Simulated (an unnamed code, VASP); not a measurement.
## Two plane-wave programs on YbB2

INCAR

```
ALGO     = Normal         # electronic algorithm
EDIFF    = 1E-8           # SCF threshold, eV
ENCUT    = 520            # plane-wave cutoff, eV
GGA      = PE             # functional
ISIF     = 2              # what is computed and relaxed
ISMEAR   = -1             # smearing method
LASPH    = True           # aspherical terms in the spheres
LCHARG   = False          # write CHGCAR
LEFG     = True         
LREAL    = False          # projectors in reciprocal space
LWAVE    = False          # write WAVECAR
NBANDS   = 22             # bands
NELM     = 100            # most SCF steps
PREC     = Accurate       # precision mode
SIGMA    = 0.05           # smearing width, eV
```

File KPOINTS:

```
k-points
0
Gamma
  13 13 10
```

File POSCAR:

```
YbB2
1.0
    3.2502989738      0.0000000000      0.0000000000
   -1.6251494869      2.8148414812      0.0000000000
    0.0000000000      0.0000000000      3.7315000000
Yb B
1 2
Direct
    0.0000000000      0.0000000000      0.0000000000
    0.3333333333      0.6666666667      0.5000000000
    0.6666666667      0.3333333333      0.5000000000
```

Input for the unnamed code:

```yaml
crystal:
  lattice:
    - [3.2502989738, 0.0, 0.0]
    - [-1.6251494869, 2.8148414812, 0.0]
    - [0.0, 0.0, 3.7315]
  atoms:
    - { symbol: Yb, position: [0.0, 0.0, 0.0] }
    - { symbol: B, position: [0.3333333333, 0.6666666667, 0.5] }
    - { symbol: B, position: [0.6666666667, 0.3333333333, 0.5] }
kpoints:
  mp_grid: { grid: [13, 13, 10] }
  band_path:
    path:
      - [0.0, 0.0, 0.0]
      - [0.5, 0.0, 0.0]
      - [0.3333333333, 0.3333333333, 0.0]
      - [0.0, 0.0, 0.0]
      - [0.0, 0.0, 0.5]
      - [0.5, 0.0, 0.5]
      - [0.3333333333, 0.3333333333, 0.5]
      - [0.0, 0.0, 0.5]
      - [0.5, 0.0, 0.5]
    npoints: 8
scf:
  occupations: { method: fermi_dirac, width: 0.05 }
hamiltonian:
  xc: pbe
  pseudopotentials: { kind: paw }
output:
  forces: true
  stress: true
  eigenvalues: true
  efg: { contact_densities: true }
  populations: true
  bader: true
  dos: { projected: true, de: 0.2, e_range: [-14, 8] }
```

Alike in both runs: task electric field gradients; functional PBE; k mesh 13 × 13 × 10; occupations fermi-dirac, width 0.05 eV; no spin polarisation.

|  | VASP | unnamed code |
| --- | --- | --- |
| version | VASP 6.6.1 | unnamed code |
| potentials or method | VASP PAW PBE potentials, release 64 (Yb, B) | PAW with the unnamed code's default frozen-core files, scalar-relativistic |
| plane-wave cutoff (eV) | 520 | 420 |
| valence electrons in the cell | 30 | 30 |

The unnamed code gave:

```
pressure (GPa)                                                 : 2.3
largest component of the traceless stress (GPa)                : 5.68
Vzz of the field gradient on the site that differs most (V/Å²) : -54.3
```

Task: Estimate VASP's values.

Result: Pressure (GPa): 2.6; largest component of the traceless stress (GPa): 5.79; Vzz of the field gradient on the site that differs most (V/Å²): -40.9.

The functional is the same, so the differences come from potentials, cutoffs and numerics. The unnamed code warned: «gradients_without_spin_orbit».

Caveats: without U or exact exchange the f levels are misplaced, which can close gaps and shift moments and volumes. The runs have no spin-orbit coupling, so splittings on Yb are missing. Spin polarisation is off, so any magnetic state and its effect on volume and gap are missing.
